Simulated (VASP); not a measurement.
# KFeN (R3m) in VASP: a series of runs

Runs on KFeN. Level: RPBE. Tasks: single point.

Everything below comes from runs of VASP 6.6.1. Logs are shortened: lines on timing, memory, paths and dates and some standing lists are left out, and cuts for length are marked.

### Step 1. Starting point

It takes space group R3m (No. 160, trigonal). The conventional cell has a = 3.082 Å, b = 3.082 Å, c = 16.531 Å, α = 90.00°, β = 90.00°, γ = 120.00°. Fe (site symmetry 3m) is surrounded by 3 N at 1.83 Å. Around K (site symmetry 3m) lie 4 N at 2.85 to 3.28 Å and 6 K at 3.08 Å and 3 Fe at 3.19 Å. Around N (site symmetry 3m) lie 3 Fe at 1.83 Å.

The cell comes from a database or a generator and needn't be the stable form of this composition.

### Step 2. Single point, RPBE, collinear spin, ferromagnetic start

Contents of INCAR:

```
SYSTEM = KFeN
PREC = Accurate
ENCUT = 500
EDIFF = 1E-7
ISMEAR = 0
SIGMA = 0.02
LREAL = .False.
LASPH = .True.
NELM = 120
ALGO = Normal
ISIF = 2
LWAVE = .False.
LCHARG = .False.
ISPIN = 2
MAGMOM = 3 0 0
LORBIT = 11
LMAXMIX = 4
GGA = RP
```

Contents of KPOINTS:

```
Automatic mesh
0
Gamma
  10 10 10
  0 0 0
```

Contents of POSCAR:

```
KFeN
1.0
    1.5408392697      0.8896039671      5.5102646925
   -1.5408392697      0.8896039671      5.5102646925
    0.0000000000     -1.7792079342      5.5102646925
Fe K N
1 1 1
Direct
    0.5358186700      0.5358186700      0.5358186700
    0.0289740000      0.0289740000      0.0289740000
    0.2272630000      0.2272630000      0.2272630000
```

Potentials or basis: VASP PAW PBE potentials, release 64 (Fe, K_pv, N).

Started as:

```bash
cat potpaw_PBE.64/Fe/POTCAR potpaw_PBE.64/K_pv/POTCAR potpaw_PBE.64/N/POTCAR > POTCAR
mpirun -np 1 vasp_std > vasp.out
```

OUTCAR:

```text
SYSTEM = KFeN
   PREC = Accurate
   ENCUT = 500
   EDIFF = 1E-7
   ISMEAR = 0
   LREAL = .False.
   LASPH = .True.
   NELM = 120
   ISIF = 2
   ISPIN = 2
   LORBIT = 11
   GGA = RP

 ion  position               nearest neighbor table
   1  0.536  0.536  0.536-   3 1.83   3 1.83   3 1.83   2 3.19   2 3.19   2 3.19   2 3.38   2 3.38
                             2 3.38
   2  0.029  0.029  0.029-   3 2.85   3 2.85   3 2.85   1 3.19   1 3.19   1 3.19   3 3.28   1 3.38
                             1 3.38   1 3.38
   3  0.227  0.227  0.227-   1 1.83   1 1.83   1 1.83   2 2.85   2 2.85   2 2.85   2 3.28

  LATTYP: Found a trigonal (rhomboedric) cell.
 ALAT       =     5.7903884028
 COS(alpha) =     0.8583784705

  Lattice vectors:

 A1 = (   1.5408392697,   0.8896039671,   5.5102646925)
 A2 = (  -1.5408392697,   0.8896039671,   5.5102646925)
 A3 = (   0.0000000000,  -1.7792079342,   5.5102646925)

Analysis of symmetry for initial positions (statically):
=====================================================================
 Subroutine PRICEL returns:
 Original cell was already a primitive cell.

 Routine SETGRP: Setting up the symmetry group for a
 trigonal (rhombohedral) supercell.

 Subroutine GETGRP returns: Found  6 space group operations
 (whereof  6 operations were pure point group operations)
 out of a pool of 12 trial point group operations.

The static configuration has the point symmetry C_3v.

Analysis of symmetry for dynamics (positions and initial velocities):
=====================================================================
 Subroutine PRICEL returns:
 Original cell was already a primitive cell.

 Routine SETGRP: Setting up the symmetry group for a
 trigonal (rhombohedral) supercell.

 Subroutine GETGRP returns: Found  6 space group operations
 (whereof  6 operations were pure point group operations)
 out of a pool of 12 trial point group operations.

The dynamic configuration has the point symmetry C_3v.

Analysis of structural, dynamic, and magnetic symmetry:
=====================================================================
 Subroutine PRICEL returns:
 Original cell was already a primitive cell.

 Routine SETGRP: Setting up the symmetry group for a
 trigonal (rhombohedral) supercell.

 Subroutine GETGRP returns: Found  6 space group operations
 (whereof  6 operations were pure point group operations)
 out of a pool of 12 trial point group operations.

The overall configuration has the point symmetry C_3v.

 Subroutine INISYM returns: Found  6 space group operations
 (whereof  6 operations are pure point group operations),
 and found     1 'primitive' translations

----------------------------------------------------------------------------------------

                                     Primitive cell

  volume of cell :      45.3187

  direct lattice vectors                    reciprocal lattice vectors
     1.540839270  0.889603967  5.510264692     0.324498479  0.187349284  0.060493162
    -1.540839270  0.889603967  5.510264692    -0.324498479  0.187349284  0.060493162
     0.000000000 -1.779207934  5.510264692     0.000000000 -0.374698569  0.060493162

  length of vectors
     5.790388403  5.790388403  5.790388403     0.379550313  0.379550313  0.379550313

  position of ions in fractional coordinates (direct lattice)
     0.535818670  0.535818670  0.535818670
     0.028974000  0.028974000  0.028974000
     0.227263000  0.227263000  0.227263000

  ion indices of the primitive-cell ions
   primitive index   ion index
                 1           1
                 2           2
                 3           3

----------------------------------------------------------------------------------------

 KPOINTS: Automatic mesh

Automatic generation of k-mesh.
 Grid dimensions read from file:
 generate k-points for:   10   10   10

 Generating k-lattice:

  Cartesian coordinates                     Fractional coordinates (reciprocal lattice)
     0.032449848  0.018734928  0.006049316     0.100000000  0.000000000  0.000000000
    -0.032449848  0.018734928  0.006049316     0.000000000  0.100000000  0.000000000
     0.000000000 -0.037469857  0.006049316     0.000000000  0.000000000  0.100000000

  Length of vectors
     0.037955031  0.037955031  0.037955031

  Shift w.r.t. Gamma in fractional coordinates (k-lattice)
     0.000000000  0.000000000  0.000000000

 Subroutine IBZKPT returns following result:
 ===========================================

 Found    116 irreducible k-points:

 Following reciprocal coordinates:
            Coordinates               Weight
  0.000000  0.000000  0.000000      1.000000
  0.100000  0.000000  0.000000      6.000000
  0.200000  0.000000  0.000000      6.000000
  0.300000 -0.000000  0.000000      6.000000
  0.400000 -0.000000  0.000000      6.000000
  0.500000 -0.000000  0.000000      3.000000
[... 16 lines left out ...]
  0.300000  0.300000  0.000000      6.000000
  0.400000  0.300000  0.000000     12.000000
[... 29 lines left out ...]
   PSTRESS=    0.0 pullay stress
   NELECT =      20.0000    total number of electrons
   NUPDOWN=      -1.0000    fix difference up-down
   EMIN   =  10.00;   EMAX   =-10.00  energy-range for DOS
   EFERMI =   0.00;   METHOD = LEGACY
   ISMEAR =     0;   SIGMA  =   0.02  broadening in eV -4-tet -1-fermi 0-gaus
   EFERMI_NEDOS =   21; number of points for ismear=-14 and -15
   IALGO  =     38    algorithm
   IMIX   =      4    mixing-type and parameters
     AMIX     =   0.40;   BMIX     =  1.00
     AMIX_MAG =   1.60;   BMIX_MAG =  1.00
  volume/ion in A,a.u.               =      15.11       101.94
  Fermi-wavevector in a.u.,A,eV,Ry     =   1.246404  2.355362 21.136970  1.553523
  Thomas-Fermi vector in A             =   2.380583
   LORBIT       =     11    0 simple, 1 ext, 2 COOP (PROOUT), +10 PAW based schemes
   GGA     = RP    functional components
   LHFCALC =     F    Hartree Fock is set to
   AEXX    =    0.0000 exact exchange contribution
   IVDW    =     0    specifies the selected vdW correction
   LEPSILON=     F    determine dielectric tensor
   LRPA    =     F    only Hartree local field effects (RPA)
 spin polarized calculation
 Gauss-broadening in eV      SIGMA  =   0.02
  energy-cutoff  :      500.00
  volume of cell :       45.32
 maximum number of plane-waves:      1179
   NGX = 21   NGY = 21   NGZ = 21

 number of electron      20.0000003 magnetization       0.0002802

 number of electron      20.0000003 magnetization      -0.0000295

 Free energy of the ion-electron system (eV)
  ---------------------------------------------------
  ext. energy  EPLUGINS =         0.00000000
  ---------------------------------------------------
  free energy    TOTEN  =       -15.84326286 eV

  energy without entropy =      -15.84326286  energy(sigma->0) =      -15.84326286

 E-fermi :   2.4664     XC(G=0): -10.1477

 val. band max:        2.3516749697   @ k =   0.4000   0.3000   0.1000
 cond. band min:       2.8047881989   @ k =  -0.3000   0.3000   0.0000
 fundamental gap:      0.4531132293
 Fermi energy:         2.4663600286

 spin component 1

 k-point     1 :       0.0000    0.0000    0.0000
  band No.  band energies     occupation
      1     -13.6031      1.00000
      2     -12.5916      1.00000
      3     -12.3529      1.00000
      4     -12.3529      1.00000
      5      -2.8297      1.00000
      6      -2.8297      1.00000
[... 433 lines left out ...]
      3     -12.7663      1.00000
      4     -12.0485      1.00000
      5      -3.3251      1.00000
      6      -2.0031      1.00000
[... 8 lines left out ...]
     15       8.1854      0.00000
     16       8.8647      0.00000

 [... further k-points ...]

 spin component 2

 k-point     1 :       0.0000    0.0000    0.0000
  band No.  band energies     occupation
      1     -13.6031      1.00000
      2     -12.5916      1.00000
      3     -12.3529      1.00000
      4     -12.3529      1.00000
      5      -2.8297      1.00000
      6      -2.8297      1.00000
[... 433 lines left out ...]
      3     -12.7663      1.00000
      4     -12.0485      1.00000
      5      -3.3251      1.00000
      6      -2.0031      1.00000
[... 8 lines left out ...]
     15       8.1854      0.00000
     16       8.8647      0.00000

 [... further k-points ...]

------------------------ aborting loop because EDIFF is reached ----------------------------------------

  FORCE on cell =-STRESS in cart. coord.  units (eV):
  Direction    XX          YY          ZZ          XY          YZ          ZX
  --------------------------------------------------------------------------------------
  -------------------------------------------------------------------------------------
  Total        1.3869839      1.3869839      1.1071321      0.0000000      0.0000000      0.0000000
  in kB       49.0347795     49.0347794     39.1410319      0.0000000      0.0000000      0.0000000
  external PRESSURE =      45.7368636 kB  Pullay stress =       0.0000000 kB

 VOLUME and BASIS-vectors are now :
 -----------------------------------------------------------------------------
  energy-cutoff  :      500.00
  volume of cell :       45.32
      direct lattice vectors                 reciprocal lattice vectors
     1.540839270  0.889603967  5.510264692     0.324498479  0.187349284  0.060493162
    -1.540839270  0.889603967  5.510264692    -0.324498479  0.187349284  0.060493162
     0.000000000 -1.779207934  5.510264692     0.000000000 -0.374698569  0.060493162

 POSITION                                       TOTAL-FORCE (eV/Angst)
 -----------------------------------------------------------------------------------
      0.00000      0.00000      8.85751         0.000000      0.000000     -0.179231
      0.00000      0.00000      0.47896         0.000000     -0.000000      0.137348
      0.00000      0.00000      3.75684         0.000000      0.000000      0.041883
 -----------------------------------------------------------------------------------
    total drift:                                0.000000     -0.000000     -0.000044

  FREE ENERGIE OF THE ION-ELECTRON SYSTEM (eV)
  ---------------------------------------------------
  free  energy   TOTEN  =       -15.8432628615 eV

  energy  without entropy=      -15.8432628615  energy(sigma->0) =      -15.84326286

 total charge

# of ion       s       p       d       tot
------------------------------------------
    1        0.477   0.590   6.474   7.541
    2        0.161   6.243   0.191   6.595
    3        1.275   2.399   0.000   3.674
--------------------------------------------------
tot          1.913   9.232   6.665  17.810

 magnetization (x)

# of ion       s       p       d       tot
------------------------------------------
    1       -0.000  -0.000  -0.000  -0.000
    2        0.000   0.000   0.000   0.000
    3        0.000   0.000   0.000   0.000
--------------------------------------------------
tot          0.000   0.000  -0.000   0.000
```

It took 6 min on 1 thread of Intel Xeon 6975P-C (Granite Rapids), shared host; peak memory 0.42 GiB.

What came out:

| Item | Value |
| --- | --- |
| Free energy | -15.8433 eV |
| Pressure | 4.6 GPa |
| Largest force | 0.179 eV/Å |
| Band gap on the k mesh | 0.45 eV, indirect (least direct gap 0.88 eV) |
| Net moment | 0.00 μB per cell |
| Valence electrons inside the program's atomic spheres | Fe 7.54; K 6.59; N 3.67 |

Forces on the atoms (eV/Å):
```
Fe   0.000  0.000 -0.179
K    0.000  0.000  0.137
N    0.000  0.000  0.042
```

Caveat: the starting moments collapsed, and a magnetic state may lie lower; the PAW data sets were made with another functional, which shifts forces and pressure a little.

### Step 3. Single point, RPBE, collinear spin, ferromagnetic start

Contents of run.py:

```python
from ase import Atoms
from ase.calculators.vasp import Vasp
from ase.dft.bandgap import bandgap

atoms = Atoms(
    ['Fe', 'K', 'N'],
    cell=[[1.5408392697, 0.8896039671, 5.5102646925], [-1.5408392697, 0.8896039671, 5.5102646925], [0.0, -1.7792079342, 5.5102646925]],
    scaled_positions=[[0.53581867, 0.53581867, 0.53581867], [0.028974, 0.028974, 0.028974], [0.227263, 0.227263, 0.227263]],
    pbc=True,
)
atoms.set_initial_magnetic_moments([3.0, 0.0, 0.0])
calc = Vasp(
    directory='calc',
    xc='rpbe',
    pp='PBE',
    setups='minimal',
    prec='Accurate',
    encut=500,
    ediff=1e-07,
    ismear=0,
    sigma=0.02,
    lreal=False,
    lasph=True,
    nelm=150,
    algo='Normal',
    isif=2,
    lwave=False,
    lcharg=False,
    ispin=2,
    lorbit=11,
    lmaxmix=4,
    kpts=[10, 10, 10],
    gamma=True,
)
atoms.calc = calc

print('energy (eV):', atoms.get_potential_energy())
print('free energy (eV):', atoms.get_potential_energy(force_consistent=True))
print('forces (eV/A):')
print(atoms.get_forces())
print('stress (eV/A^3, Voigt):', atoms.get_stress())
print('Fermi level (eV):', calc.get_fermi_level())
print('moment (muB):', atoms.get_magnetic_moment())
print('site moments (muB):', atoms.get_magnetic_moments())
gap, top, bottom = bandgap(calc)
print('band gap (eV):', gap, 'from (spin, k, band)', top, 'to', bottom)
```

Potentials or basis: VASP PAW PBE potentials, release 64 (Fe, K_pv, N).

Started as:

```bash
python run.py
```

Wall time 5.2 min (1 thread of Intel Xeon 6975P-C (Granite Rapids), shared host); peak memory 0.43 GiB.

It converged, with:

```yaml
Free_energy: -15.8433 eV
Pressure: 4.6 GPa
Largest_force: 0.179 eV/Å
Band_gap_on_the_k_mesh: 0.45 eV, indirect (least direct gap 0.88 eV)
Net_moment: 0.00 μB per cell
Valence_electrons_inside_the_program's_atomic_spheres: Fe 7.54; K 6.59; N 3.67
```

Forces on the atoms (eV/Å):
```
Fe   0.000  0.000 -0.179
K    0.000  0.000  0.137
N    0.000  0.000  0.042
```

Stress tensor (GPa, compression positive):
```
4.90 0.00 0.00
0.00 4.90 0.00
0.00 0.00 3.91
```

Levels at points of the mesh, in eV from the valence-band top:
Spin up:
| k point | band 6 | band 7 | band 8 | band 9 | band 10 | band 11 | band 12 | band 13 | band 14 | band 15 |
| --- | --- | --- | --- | --- | --- | --- | --- | --- | --- | --- |
| (0.00, 0.00, 0.00) | -5.18 | -4.33 | -1.78 | -0.48 | -0.48 | 1.60 | 3.84 | 3.84 | 3.91 | 6.12 |
| (0.50, 0.00, 0.00) | -3.92 | -3.87 | -0.90 | -0.67 | -0.52 | 0.70 | 1.28 | 1.55 | 3.36 | 5.91 |
| (0.50, 0.50, 0.00) | -4.03 | -3.92 | -1.07 | -0.75 | -0.55 | 0.78 | 1.33 | 2.54 | 3.53 | 6.20 |
| (0.50, 0.50, 0.50) | -5.18 | -4.89 | -1.18 | -0.46 | -0.46 | 1.66 | 3.79 | 3.79 | 3.82 | 6.06 |
Spin down:
| k point | band 7 | band 8 | band 9 | band 10 | band 11 | band 12 | band 13 | band 14 |
| --- | --- | --- | --- | --- | --- | --- | --- | --- |
| (0.00, 0.00, 0.00) | -4.33 | -1.78 | -0.48 | -0.48 | 1.60 | 3.84 | 3.84 | 3.91 |
| (0.50, 0.00, 0.00) | -3.87 | -0.90 | -0.67 | -0.52 | 0.70 | 1.28 | 1.55 | 3.36 |
| (0.50, 0.50, 0.00) | -3.92 | -1.07 | -0.75 | -0.55 | 0.78 | 1.33 | 2.54 | 3.53 |
| (0.50, 0.50, 0.50) | -4.89 | -1.18 | -0.46 | -0.46 | 1.66 | 3.79 | 3.79 | 3.82 |

Caveat: the starting moments collapsed, and a magnetic state may lie lower; the PAW data sets were made with another functional, which shifts forces and pressure a little. A hybrid or GW would open this gap; RPBE tends to underestimate it.

### Step 4. Single point, RPBE, collinear spin, ferromagnetic start

Changes to INCAR since step 2:

```diff
@@ -2,6 +2,6 @@
 PREC = Accurate
-ENCUT = 500
+ENCUT = 520
 EDIFF = 1E-7
 ISMEAR = 0
-SIGMA = 0.02
+SIGMA = 0.05
 LREAL = .False.
@@ -18 +18,2 @@
 GGA = RP
+NBANDS = 22
```

KPOINTS is that of step 2.

POSCAR is that of step 2.

Potentials or basis: VASP PAW PBE potentials, release 64 (Fe, K_sv, N).

Started as:

```bash
cat potpaw_PBE.64/Fe/POTCAR potpaw_PBE.64/K_sv/POTCAR potpaw_PBE.64/N/POTCAR > POTCAR
mpirun -np 1 vasp_std > vasp.out
```

It took 13 min on 1 thread of Intel Xeon Platinum 8488C (Sapphire Rapids), shared host; peak memory 0.52 GiB.

Results (log left out):

```
Free energy                                           : -15.9314 eV
Pressure                                              : 3.7 GPa
Largest force                                         : 0.168 eV/Å
Band gap on the k mesh                                : 0.45 eV, indirect (least direct gap 0.89 eV)
Net moment                                            : 0.00 μB per cell
Valence electrons inside the program's atomic spheres : Fe 7.54; K 7.68; N 3.67
```

Forces in eV/Å, atoms in the order of the input:
```
Fe   0.000  0.000 -0.168
K    0.000  0.000  0.066
N    0.000  0.000  0.102
```

Stress tensor (GPa, compression positive):
```
4.13 0.00 0.00
0.00 4.13 0.00
0.00 0.00 2.89
```

Levels at points of the mesh, in eV from the valence-band top:
Spin up:
```csv
k point,band 8,band 9,band 10,band 11,band 12,band 13,band 14,band 15
"(0.00, 0.00, 0.00)",-4.33,-1.77,-0.48,-0.48,1.62,3.84,3.84,3.90
"(0.50, 0.00, 0.00)",-3.87,-0.90,-0.67,-0.52,0.70,1.28,1.58,3.36
"(0.50, 0.50, 0.00)",-3.92,-1.06,-0.75,-0.54,0.78,1.33,2.55,3.51
"(0.50, 0.50, 0.50)",-4.88,-1.18,-0.46,-0.46,1.68,3.79,3.79,3.80
```
Spin down:
```tsv
k point	band 9	band 10	band 11	band 12	band 13	band 14
(0.00, 0.00, 0.00)	-1.77	-0.48	-0.48	1.62	3.84	3.84
(0.50, 0.00, 0.00)	-0.90	-0.67	-0.52	0.70	1.28	1.58
(0.50, 0.50, 0.00)	-1.06	-0.75	-0.54	0.78	1.33	2.55
(0.50, 0.50, 0.50)	-1.18	-0.46	-0.46	1.68	3.79	3.79
```

Caveat: the starting moments collapsed, and a magnetic state may lie lower; the PAW data sets were made with another functional, which shifts forces and pressure a little. A k mesh can miss the band edges.

### Step 5. Single point, RPBE, collinear spin, ferromagnetic start

Changes to run.py since step 3:

```diff
@@ -15,8 +15,8 @@
     pp='PBE',
-    setups='minimal',
+    setups='recommended',
     prec='Accurate',
-    encut=500,
-    ediff=1e-07,
+    encut=520,
+    ediff=1e-06,
     ismear=0,
-    sigma=0.02,
+    sigma=0.05,
     lreal=False,
@@ -24,6 +24,6 @@
     nelm=150,
-    algo='Normal',
+    algo='Fast',
     isif=2,
     lwave=False,
-    lcharg=False,
+    lcharg=True,
     ispin=2,
@@ -31,2 +31,4 @@
     lmaxmix=4,
+    lelf=True,
+    lvhar=True,
     kpts=[10, 10, 10],
```

Started as:

```bash
python run.py
```

Wall time 18 min (1 thread of Intel Xeon Platinum 8488C (Sapphire Rapids), shared host); peak memory 0.51 GiB.

Results (log left out):

```
Free energy                                           : -15.9314 eV
Pressure                                              : 3.7 GPa
Largest force                                         : 0.165 eV/Å
Band gap on the k mesh                                : 0.45 eV, indirect (least direct gap 0.89 eV)
Net moment                                            : 0.00 μB per cell
Valence electrons inside the program's atomic spheres : Fe 7.54; K 7.68; N 3.67
```

Forces on the atoms (eV/Å):
```
Fe   0.000  0.000 -0.165
K    0.000  0.000  0.061
N    0.000  0.000  0.105
```

Stress tensor (GPa, compression positive):
```
4.12 0.00 0.00
0.00 4.12 0.00
0.00 0.00 2.88
```

Levels at points of the mesh, in eV from the valence-band top:
Spin up:
```tsv
k point	band 7	band 8	band 9	band 10	band 11	band 12	band 13	band 14	band 15	band 16
(0.00, 0.00, 0.00)	-5.18	-4.33	-1.77	-0.48	-0.48	1.62	3.84	3.84	3.90	5.97
(0.50, 0.00, 0.00)	-3.92	-3.87	-0.90	-0.67	-0.52	0.70	1.28	1.58	3.36	5.84
(0.50, 0.50, 0.00)	-4.03	-3.92	-1.06	-0.75	-0.54	0.78	1.33	2.55	3.51	6.12
(0.50, 0.50, 0.50)	-5.17	-4.88	-1.18	-0.46	-0.46	1.68	3.79	3.79	3.80	5.98
```
Spin down:
| k point | band 9 | band 10 | band 11 | band 12 | band 13 | band 14 |
| --- | --- | --- | --- | --- | --- | --- |
| (0.00, 0.00, 0.00) | -1.77 | -0.48 | -0.48 | 1.62 | 3.84 | 3.84 |
| (0.50, 0.00, 0.00) | -0.90 | -0.67 | -0.52 | 0.70 | 1.28 | 1.58 |
| (0.50, 0.50, 0.00) | -1.06 | -0.75 | -0.54 | 0.78 | 1.33 | 2.55 |
| (0.50, 0.50, 0.50) | -1.18 | -0.46 | -0.46 | 1.68 | 3.79 | 3.79 |

Caveat: the starting moments collapsed, and a magnetic state may lie lower; the PAW data sets were made with another functional, which shifts forces and pressure a little.
